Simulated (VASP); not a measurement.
# LiCN (Pnma) in VASP: a series of runs

The runs below take LiCN through single point, with HSE06.

Program: VASP 6.6.1. These are calculated values, not measurements. Logs are shortened: lines on timing, memory, paths and dates and some standing lists are left out, and cuts for length are marked.

**1. The cell of the first run**

Symmetry: Pnma, No. 62, orthorhombic system. The conventional cell has a = 8.774 Å, b = 3.730 Å, c = 6.520 Å, α = 90.00°, β = 90.00°, γ = 90.00°. Li (site symmetry m) has 3 N at 2.06 to 2.17 Å and 1 C at 2.12 Å within 2.7 Å. C (site symmetry m) has 1 N at 1.18 Å within 1.6 Å. Within 1.6 Å of N (site symmetry m) lie 1 C at 1.18 Å.

**2. Single point, HSE06 (uniaxial x strain +0.5%)**

Input file POSCAR:

```
LiCN
1.0
    8.7736500000      0.0000000000      0.0000000000
    0.0000000000      3.7300000000      0.0000000000
    0.0000000000      0.0000000000      6.5200000000
Li C N
4 4 4
Direct
    0.3766997263      0.2500000000      0.4742916246
    0.6233002737      0.7500000000      0.5257083754
    0.1233002737      0.7500000000      0.9742916246
    0.8766997263      0.2500000000      0.0257083754
    0.1949967667      0.2500000000      0.2606867226
    0.8050032333      0.7500000000      0.7393132774
    0.3050032333      0.7500000000      0.7606867226
    0.6949967667      0.2500000000      0.2393132774
    0.0946153396      0.2500000000      0.1413580789
    0.9053846604      0.7500000000      0.8586419211
    0.4053846604      0.7500000000      0.6413580789
    0.5946153396      0.2500000000      0.3586419211
```

Input file INCAR.step1:

```
  PREC = Accurate
  ENCUT = 520
  EDIFF = 1E-5
  ISMEAR = 0
  SIGMA = 0.01
  LREAL = F
  LASPH = T
  NELM = 100
  ALGO = Normal
  ISIF = 2
  LWAVE = T
  LCHARG = F
  NBANDS = 36
  GGA = PE
  LUSENCCL = F
```

Input file INCAR.step2:

```
  PREC = Accurate
  ENCUT = 520
  EDIFF = 1E-6
  ISMEAR = 0
  SIGMA = 0.01
  LREAL = F
  LASPH = T
  NELM = 100
  ALGO = Normal
  ISIF = 2
  LWAVE = F
  LCHARG = F
  GGA = PE
  LHFCALC = T
  HFSCREEN = 0.2079
  PRECFOCK = Fast
  NBANDS = 36
  ISTART = 1
  LUSENCCL = F
```

Input file KPOINTS:

```
Automatic mesh
0
Gamma
  2 4 2
```

Potentials or basis: VASP PAW PBE potentials, release 64 (Li_sv, C, N).

The run is started by

```bash
> cat potpaw_PBE.64/Li_sv/POTCAR potpaw_PBE.64/C/POTCAR potpaw_PBE.64/N/POTCAR > POTCAR
> cp INCAR.step1 INCAR
> mpirun -np 1 vasp_std > vasp.out
> cp INCAR.step2 INCAR
> mpirun -np 1 vasp_std > vasp.out
```

OUTCAR:

```text
PREC = Accurate
   ENCUT = 520
   EDIFF = 1E-6
   ISMEAR = 0
   LREAL = F
   LASPH = T
   NELM = 100
   ISIF = 2
   GGA = PE
   LHFCALC = T
   HFSCREEN = 0.2079
   PRECFOCK = Fast
   ISTART = 1

 ion  position               nearest neighbor table
   1  0.377  0.250  0.474-  12 2.06   5 2.12  11 2.17  11 2.17
   2  0.623  0.750  0.526-  11 2.06   6 2.12  12 2.17  12 2.17
   3  0.123  0.750  0.974-  10 2.06   7 2.12   9 2.17   9 2.17
   4  0.877  0.250  0.026-   9 2.06   8 2.12  10 2.17  10 2.17
   5  0.195  0.250  0.261-   9 1.18   1 2.12
   6  0.805  0.750  0.739-  10 1.18   2 2.12
   7  0.305  0.750  0.761-  11 1.18   3 2.12
   8  0.695  0.250  0.239-  12 1.18   4 2.12
   9  0.095  0.250  0.141-   5 1.18   4 2.06   3 2.17   3 2.17
  10  0.905  0.750  0.859-   6 1.18   3 2.06   4 2.17   4 2.17
  11  0.405  0.750  0.641-   7 1.18   2 2.06   1 2.17   1 2.17
  12  0.595  0.250  0.359-   8 1.18   1 2.06   2 2.17   2 2.17

  LATTYP: Found a simple orthorhombic cell.
 ALAT       =     3.7300000000
 B/A-ratio  =     1.7479892761
 C/A-ratio  =     2.3521849866

  Lattice vectors:

 A1 = (   0.0000000000,   3.7300000000,   0.0000000000)
 A2 = (   0.0000000000,   0.0000000000,   6.5200000000)
 A3 = (   8.7736500000,   0.0000000000,   0.0000000000)

Analysis of symmetry for initial positions (statically):
=====================================================================
 Subroutine PRICEL returns:
 Original cell was already a primitive cell.

 Routine SETGRP: Setting up the symmetry group for a
 simple orthorhombic supercell.

 Subroutine GETGRP returns: Found  8 space group operations
 (whereof  2 operations were pure point group operations)
 out of a pool of  8 trial point group operations.

The static configuration has the point symmetry S_2 .
 The point group associated with its full space group is D_2h.

Analysis of symmetry for dynamics (positions and initial velocities):
=====================================================================
 Subroutine PRICEL returns:
 Original cell was already a primitive cell.

 Routine SETGRP: Setting up the symmetry group for a
 simple orthorhombic supercell.

 Subroutine GETGRP returns: Found  8 space group operations
 (whereof  2 operations were pure point group operations)
 out of a pool of  8 trial point group operations.

The dynamic configuration has the point symmetry S_2 .
 The point group associated with its full space group is D_2h.

 Subroutine INISYM returns: Found  8 space group operations
 (whereof  2 operations are pure point group operations),
 and found     1 'primitive' translations

----------------------------------------------------------------------------------------

                                     Primitive cell

  volume of cell :     213.3717

  direct lattice vectors                    reciprocal lattice vectors
     8.773650000  0.000000000  0.000000000     0.113977649  0.000000000  0.000000000
     0.000000000  3.730000000  0.000000000     0.000000000  0.268096515  0.000000000
     0.000000000  0.000000000  6.520000000     0.000000000  0.000000000  0.153374233

  length of vectors
     8.773650000  3.730000000  6.520000000     0.113977649  0.268096515  0.153374233

  position of ions in fractional coordinates (direct lattice)
     0.376699726  0.250000000  0.474291625
     0.623300274  0.750000000  0.525708375
     0.123300274  0.750000000  0.974291625
     0.876699726  0.250000000  0.025708375
     0.194996767  0.250000000  0.260686723
     0.805003233  0.750000000  0.739313277
     0.305003233  0.750000000  0.760686723
     0.694996767  0.250000000  0.239313277
     0.094615340  0.250000000  0.141358079
     0.905384660  0.750000000  0.858641921
     0.405384660  0.750000000  0.641358079
     0.594615340  0.250000000  0.358641921

  ion indices of the primitive-cell ions
   primitive index   ion index
                 1           1
                 2           2
                 3           3
[... 23 lines left out ...]
     0.000000000  0.000000000  0.076687117     0.000000000  0.000000000  0.500000000

  Length of vectors
     0.056988824  0.067024129  0.076687117

  Shift w.r.t. Gamma in fractional coordinates (k-lattice)
     0.000000000  0.000000000  0.000000000

 Subroutine IBZKPT returns following result:
 ===========================================

 Found     12 irreducible k-points:

 Following reciprocal coordinates:
            Coordinates               Weight
  0.000000  0.000000  0.000000      1.000000
  0.500000  0.000000  0.000000      1.000000
  0.000000  0.250000  0.000000      2.000000
  0.500000  0.250000  0.000000      2.000000
  0.000000  0.500000  0.000000      1.000000
  0.500000  0.500000  0.000000      1.000000
  0.000000  0.000000  0.500000      1.000000
  0.500000  0.000000  0.500000      1.000000
  0.000000  0.250000  0.500000      2.000000
  0.500000  0.250000  0.500000      2.000000
  0.000000  0.500000  0.500000      1.000000
  0.500000  0.500000  0.500000      1.000000
   k-points           NKPTS =     12   k-points in BZ     NKDIM =     16   number of bands    NBANDS=     36
   number of dos      NEDOS =    301   number of ions     NIONS =     12
   total plane-waves  NPLWV =  94080
   dimension x,y,z NGX =    70 NGY =   28 NGZ =   48
   dimension x,y,z NGXF=   140 NGYF=   56 NGZF=   96
   ions per type =               4   4   4
   NGX,Y,Z   is equivalent  to a cutoff of  13.26, 12.48, 12.24 a.u.
   NGXF,Y,Z  is equivalent  to a cutoff of  26.53, 24.96, 24.48 a.u.
 SYSTEM =  unknown system
   PREC   = accura    normal or accurate (medium, high low for compatibility)
   ISTART =      1    job   : 0-new  1-cont  2-samecut
   ICHARG =      0    charge: 1-file 2-atom 10-const
   ISPIN  =      1    spin polarized calculation?
   LNONCOLLINEAR =      F non collinear calculations
   LSORBIT =      F    spin-orbit coupling
   LASPH  =      T    aspherical Exc in radial PAW
   ENCUT  =  520.0 eV  38.22 Ry    6.18 a.u.  16.31  6.94 12.12*2*pi/ulx,y,z
   NELM   =    100;   NELMIN=  2; NELMDL=  0     # of ELM steps
   EDIFF  = 0.1E-05   stopping-criterion for ELM
   LREAL  =      F    real-space projection
   EDIFFG = 0.1E-04   stopping-criterion for IOM
   NSW    =      0    number of steps for IOM
   IBRION =     -1    ionic relax: 0-MD 1-quasi-New 2-CG
   NFREE  =      0    steps in history (QN), initial steepest desc. (CG)
   ISIF   =      2    stress and relaxation
   ISYM   =      3    0-nonsym 1-usesym 2-fastsym
   POTIM  = 0.5000    time-step for ionic-motion
   TEBEG  =    0.0;   TEEND  =   0.0 temperature during run
   PSTRESS=    0.0 pullay stress
   NELECT =      48.0000    total number of electrons
   NUPDOWN=      -1.0000    fix difference up-down
   EMIN   =  10.00;   EMAX   =-10.00  energy-range for DOS
   EFERMI =   0.00;   METHOD = LEGACY
   ISMEAR =     0;   SIGMA  =   0.01  broadening in eV -4-tet -1-fermi 0-gaus
   EFERMI_NEDOS =   21; number of points for ismear=-14 and -15
   IALGO  =     38    algorithm
   IMIX   =      1    mixing-type and parameters
     AMIX     =   0.40;   BMIX     =  1.00
     AMIX_MAG =   1.60;   BMIX_MAG =  1.00
  volume/ion in A,a.u.               =      17.78       119.99
  Fermi-wavevector in a.u.,A,eV,Ry     =   0.995657  1.881519 13.487897  0.991332
  Thomas-Fermi vector in A             =   2.127692
   LORBIT       =      0    0 simple, 1 ext, 2 COOP (PROOUT), +10 PAW based schemes
   GGA     = PE    functional components
   LHFCALC =     T    Hartree Fock is set to
   PRECFOCK=fast      Normal, Fast or Accurate (Low or Medium for compatibility)
   ENCUT4O =  -1.0   cutoff for four orbital integrals eV
   NKREDX  =     1    reduce k-point grid by
   NKREDY  =     1    reduce k-point grid by
   NKREDZ  =     1    reduce k-point grid by
   AEXX    =    0.2500 exact exchange contribution
   HFSCREEN=    0.2079 screening length (either q_TF or 0.3 A-1)
   HFSCREENC=   0.2079 screening length for correlation (either q_TF or 0.3 A-1)
   ENCUTFOCK=  -1.0 apply spherical cutoff to Coloumb kernel
   IVDW    =     0    specifies the selected vdW correction
   LEPSILON=     F    determine dielectric tensor
   LRPA    =     F    only Hartree local field effects (RPA)
 non-spin polarized calculation
 Gauss-broadening in eV      SIGMA  =   0.01
  energy-cutoff  :      520.00
  volume of cell :      213.37
 maximum number of plane-waves:      5790
 NGX is ok and might be reduce to    70
  NGX = 40; NGY = 16; NGZ = 28

 number of electron      47.9999976 magnetization

 Free energy of the ion-electron system (eV)
  ---------------------------------------------------
  ext. energy  EPLUGINS =         0.00000000
  ---------------------------------------------------
  free energy    TOTEN  =       -94.67313193 eV

  energy without entropy =      -94.67313193  energy(sigma->0) =      -94.67313193

 E-fermi :  -4.5975     XC(G=0):  -5.7239

 val. band max:       -4.7777069997   @ k =   0.0000   0.0000   0.0000
 cond. band min:       2.4387826607   @ k =   0.0000   0.0000   0.0000
 fundamental gap:      7.2164896604
 Fermi energy:        -4.5974891364

 k-point     1 :       0.0000    0.0000    0.0000
  band No.  band energies     occupation
      1     -49.3301      2.00000
      2     -49.3297      2.00000
      3     -49.3149      2.00000
      4     -49.3147      2.00000
      5     -21.2683      2.00000
      6     -21.2243      2.00000
[... 457 lines left out ...]
     35       6.9547      0.00000
     36       6.9547      0.00000

------------------------ aborting loop because EDIFF is reached ----------------------------------------

  FORCE on cell =-STRESS in cart. coord.  units (eV):
  Direction    XX          YY          ZZ          XY          YZ          ZX
  --------------------------------------------------------------------------------------
  -------------------------------------------------------------------------------------
  Total       -2.1603412     -0.3885008     -1.5952762      0.0000000      0.0000000      0.0000000
  in kB      -16.2216939     -2.9171974    -11.9787013      0.0000000      0.0000000      0.0000000
  external PRESSURE =     -10.3725308 kB  Pullay stress =       0.0000000 kB

 VOLUME and BASIS-vectors are now :
 -----------------------------------------------------------------------------
  energy-cutoff  :      520.00
  volume of cell :      213.37
      direct lattice vectors                 reciprocal lattice vectors
     8.773650000  0.000000000  0.000000000     0.113977649  0.000000000  0.000000000
     0.000000000  3.730000000  0.000000000     0.000000000  0.268096515  0.000000000
     0.000000000  0.000000000  6.520000000     0.000000000  0.000000000  0.153374233

 POSITION                                       TOTAL-FORCE (eV/Angst)
 -----------------------------------------------------------------------------------
      3.30503      0.93250      3.09238         0.040674     -0.000000      0.012819
      5.46862      2.79750      3.42762        -0.040674      0.000000     -0.012819
      1.08179      2.79750      6.35238        -0.040674      0.000000      0.012819
      7.69186      0.93250      0.16762         0.040674     -0.000000     -0.012819
      1.71083      0.93250      1.69968        -0.530367     -0.000000     -0.471010
      7.06282      2.79750      4.82032         0.530367     -0.000000      0.471010
      2.67599      2.79750      4.95968         0.530367     -0.000000     -0.471010
      6.09766      0.93250      1.56032        -0.530367     -0.000000      0.471010
      0.83012      0.93250      0.92165         0.505990     -0.000000      0.422719
      7.94353      2.79750      5.59835        -0.505990     -0.000000     -0.422719
      3.55670      2.79750      4.18165        -0.505990     -0.000000      0.422719
      5.21695      0.93250      2.33835         0.505990     -0.000000     -0.422719
 -----------------------------------------------------------------------------------
    total drift:                                0.000000     -0.000000     -0.000000

  FREE ENERGIE OF THE ION-ELECTRON SYSTEM (eV)
  ---------------------------------------------------
  free  energy   TOTEN  =       -94.6731319296 eV

  energy  without entropy=      -94.6731319296  energy(sigma->0) =      -94.67313193
```

Run time: 13 min. Hardware: 1 × NVIDIA H100 80GB with 1 thread of Intel Xeon Platinum 8481C at 2.70GHz (Sapphire Rapids), shared host; peak memory 1.3 GiB.

What came out:

* Free energy: -94.6731 eV
* Largest force: 0.709 eV/Å
* Band gap on the k mesh: 7.22 eV, direct

Forces in eV/Å, atoms in the order of the input:
```
Li   0.041  0.000  0.013
Li  -0.041  0.000 -0.013
Li  -0.041  0.000  0.013
Li   0.041  0.000 -0.013
C   -0.530  0.000 -0.471
C    0.530  0.000  0.471
C    0.530  0.000 -0.471
C   -0.530  0.000  0.471
N    0.506  0.000  0.423
N   -0.506  0.000 -0.423
N   -0.506  0.000  0.423
N    0.506  0.000 -0.423
```

Levels at points of the mesh, in eV from the valence-band top:
| k point | band 20 | band 21 | band 22 | band 23 | band 24 | band 25 | band 26 | band 27 | band 28 | band 29 |
| --- | --- | --- | --- | --- | --- | --- | --- | --- | --- | --- |
| (0.00, 0.00, 0.00) | -0.68 | -0.68 | -0.32 | -0.19 | 0.00 | 7.22 | 8.34 | 8.60 | 9.08 | 9.41 |
| (0.50, 0.00, 0.00) | -0.72 | -0.46 | -0.46 | -0.11 | -0.11 | 7.67 | 7.67 | 8.90 | 8.90 | 9.37 |
| (0.00, 0.50, 0.00) | -0.88 | -0.23 | -0.23 | -0.16 | -0.16 | 7.43 | 7.43 | 8.03 | 8.03 | 8.54 |
| (0.50, 0.50, 0.00) | -1.01 | -0.18 | -0.18 | -0.18 | -0.18 | 7.69 | 7.69 | 7.69 | 7.69 | 8.96 |
| (0.00, 0.00, 0.50) | -0.75 | -0.36 | -0.36 | -0.18 | -0.18 | 7.99 | 7.99 | 8.78 | 8.78 | 8.92 |
| (0.50, 0.00, 0.50) | -0.75 | -0.57 | -0.57 | -0.01 | -0.01 | 7.99 | 7.99 | 8.83 | 8.83 | 8.97 |
| (0.00, 0.50, 0.50) | -0.88 | -0.31 | -0.31 | -0.15 | -0.15 | 7.54 | 7.54 | 8.21 | 8.21 | 8.57 |
| (0.50, 0.50, 0.50) | -1.01 | -0.18 | -0.18 | -0.18 | -0.18 | 7.84 | 7.84 | 7.84 | 7.84 | 8.93 |

Caveat: the k points lie up to 0.48 Å⁻¹ apart; the cell differs from its parent crystal (uniaxial x strain +0.5%); the cutoff is under 1.25 times the usual one of these potentials, so pressure, stress and relaxed cells hold a basis-set (Pulay) error; the PAW data sets were made with another functional, which shifts forces and pressure a little. A k mesh can miss the band edges.

**3. Single point, HSE06 (biaxial xy strain +2.0%)**

Input file POSCAR:

```
LiCN
1.0
    8.9046000000      0.0000000000      0.0000000000
    0.0000000000      3.8046000000      0.0000000000
    0.0000000000      0.0000000000      6.5200000000
Li C N
4 4 4
Direct
    0.3790011680      0.2500000000      0.4661108654
    0.6209988320      0.7500000000      0.5338891346
    0.1209988320      0.7500000000      0.9661108654
    0.8790011680      0.2500000000      0.0338891346
    0.2001704487      0.2500000000      0.2489786993
    0.7998295513      0.7500000000      0.7510213007
    0.2998295513      0.7500000000      0.7489786993
    0.7001704487      0.2500000000      0.2510213007
    0.0991853242      0.2500000000      0.1327987930
    0.9008146758      0.7500000000      0.8672012070
    0.4008146758      0.7500000000      0.6327987930
    0.5991853242      0.2500000000      0.3672012070
```

Input file INCAR.step1:

```
SYSTEM = LiCN
ALGO = Normal
EDIFF = 1E-5
ENCUT = 520
GGA = PE
ISIF = 2
ISMEAR = 0
LASPH = .TRUE.
LREAL = .FALSE.
LUSENCCL = .FALSE.
LWAVE = .TRUE.
NBANDS = 36
NELM = 100
PREC = Accurate
SIGMA = 0.01
```

Input file INCAR.step2:

```
SYSTEM = LiCN
ALGO = Normal
EDIFF = 1E-7
ENCUT = 520
GGA = PE
HFSCREEN = 0.2079
ISIF = 2
ISMEAR = 0
ISTART = 1
LASPH = .TRUE.
LCHARG = .TRUE.
LELF = .TRUE.
LHFCALC = .TRUE.
LREAL = .FALSE.
LUSENCCL = .FALSE.
LVHAR = .TRUE.
LWAVE = .FALSE.
NBANDS = 36
NELM = 100
PREC = Accurate
PRECFOCK = Fast
SIGMA = 0.01
```

Input file KPOINTS:

```
k-points
0
G
  2 4 2
  0 0 0
```

Potentials or basis: VASP PAW PBE potentials, release 64 (Li_sv, C, N).

The run is started by

```bash
> cat potpaw_PBE.64/Li_sv/POTCAR potpaw_PBE.64/C/POTCAR potpaw_PBE.64/N/POTCAR > POTCAR
> cp INCAR.step1 INCAR
> mpirun -np 1 vasp_std > vasp.out
> cp INCAR.step2 INCAR
> mpirun -np 1 vasp_std > vasp.out
```

Run time: 20 min. Hardware: 1 × NVIDIA H100 80GB with 1 thread of Intel Xeon Platinum 8481C at 2.70GHz (Sapphire Rapids), shared host; peak memory 1.3 GiB.

The run converged. Its results:

```yaml
Free_energy: -94.6594 eV
Largest_force: 0.722 eV/Å
Band_gap_on_the_k_mesh: 7.22 eV, direct
```

Forces in eV/Å, atoms in the order of the input:
```
Li   0.035  0.000  0.016
Li  -0.035  0.000 -0.016
Li  -0.035  0.000  0.016
Li   0.035  0.000 -0.016
C   -0.552  0.000 -0.466
C    0.552  0.000  0.466
C    0.552  0.000 -0.466
C   -0.552  0.000  0.466
N    0.522  0.000  0.423
N   -0.522  0.000 -0.423
N   -0.522  0.000  0.423
N    0.522  0.000 -0.423
```

Levels at points of the mesh, in eV from the valence-band top:
| k point | band 22 | band 23 | band 24 | band 25 | band 26 | band 27 |
| --- | --- | --- | --- | --- | --- | --- |
| (0.00, 0.00, 0.00) | -0.33 | -0.27 | 0.00 | 7.22 | 8.23 | 8.47 |
| (0.50, 0.00, 0.00) | -0.51 | -0.12 | -0.12 | 7.62 | 7.62 | 8.76 |
| (0.00, 0.50, 0.00) | -0.25 | -0.24 | -0.24 | 7.44 | 7.44 | 7.98 |
| (0.50, 0.50, 0.00) | -0.24 | -0.24 | -0.24 | 7.68 | 7.68 | 7.68 |
| (0.00, 0.00, 0.50) | -0.38 | -0.21 | -0.21 | 7.94 | 7.94 | 8.68 |
| (0.50, 0.00, 0.50) | -0.57 | -0.05 | -0.05 | 7.90 | 7.90 | 8.79 |
| (0.00, 0.50, 0.50) | -0.33 | -0.23 | -0.23 | 7.58 | 7.58 | 8.19 |
| (0.50, 0.50, 0.50) | -0.24 | -0.24 | -0.24 | 7.86 | 7.86 | 7.86 |

Caveat: the k points lie up to 0.48 Å⁻¹ apart; the cell differs from its parent crystal (biaxial xy strain +2.0%); the cutoff is under 1.25 times the usual one of these potentials, so pressure, stress and relaxed cells hold a basis-set (Pulay) error; the PAW data sets were made with another functional, which shifts forces and pressure a little.
